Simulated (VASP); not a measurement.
A run of VASP 6.6.1:

File INCAR:

```
ALGO     = Normal         # electronic algorithm
EDIFF    = 1E-8           # SCF threshold, eV
ENCUT    = 330            # plane-wave cutoff, eV
GGA      = CA             # functional
IBRION   = 0              # ionic algorithm
ISMEAR   = 0              # smearing method
ISYM     = 0            
KPAR     = 2            
LASPH    = True           # aspherical terms in the spheres
LCHARG   = False          # write CHGCAR
LREAL    = False          # projectors in reciprocal space
LWAVE    = False          # write WAVECAR
NELMIN   = 4            
NSW      = 9              # ionic steps
POTIM    = 1              # step
PREC     = Accurate       # precision mode
SIGMA    = 0.03           # smearing width, eV
SMASS    = -2
```

Contents of KPOINTS:

```
Automatic mesh
0
Gamma
  6 6 6
  0 0 0
```

File POSCAR:

```
KBr
1.0
    0.0000000000      3.3000000000      3.3000000000
    3.3000000000      0.0000000000      3.3000000000
    3.3000000000      3.3000000000      0.0000000000
Br K
1 1
Direct
    0.4988503704      0.4988503704      0.4988503704
    0.0023494629      0.0023494629      0.0023494629

    0.0018968889   0.0018968889   0.0018968889
   -0.0038766138  -0.0038766138  -0.0038766138
```

Potentials or basis: VASP PAW LDA potentials, release 64 (Br, K_pv).

The run is started by

```bash
$ cat potpaw_LDA.64/Br/POTCAR potpaw_LDA.64/K_pv/POTCAR > POTCAR
$ mpirun -np 2 vasp_std > vasp.out
```

Hardware: 2 MPI ranks on Intel(R) Xeon(R) Platinum 8259CL CPU @ 2.50GHz (Skylake/Cascade Lake), on a shared host.

**Question.** How long does it take, and how much memory?

**Answer.** Wall time 59 s on 2 MPI ranks on Intel(R) Xeon(R) Platinum 8259CL CPU @ 2.50GHz (Skylake/Cascade Lake), on a shared host, peak memory 0.21 GiB a rank. Counts: scf iterations 48, k points 112, ion steps 9.
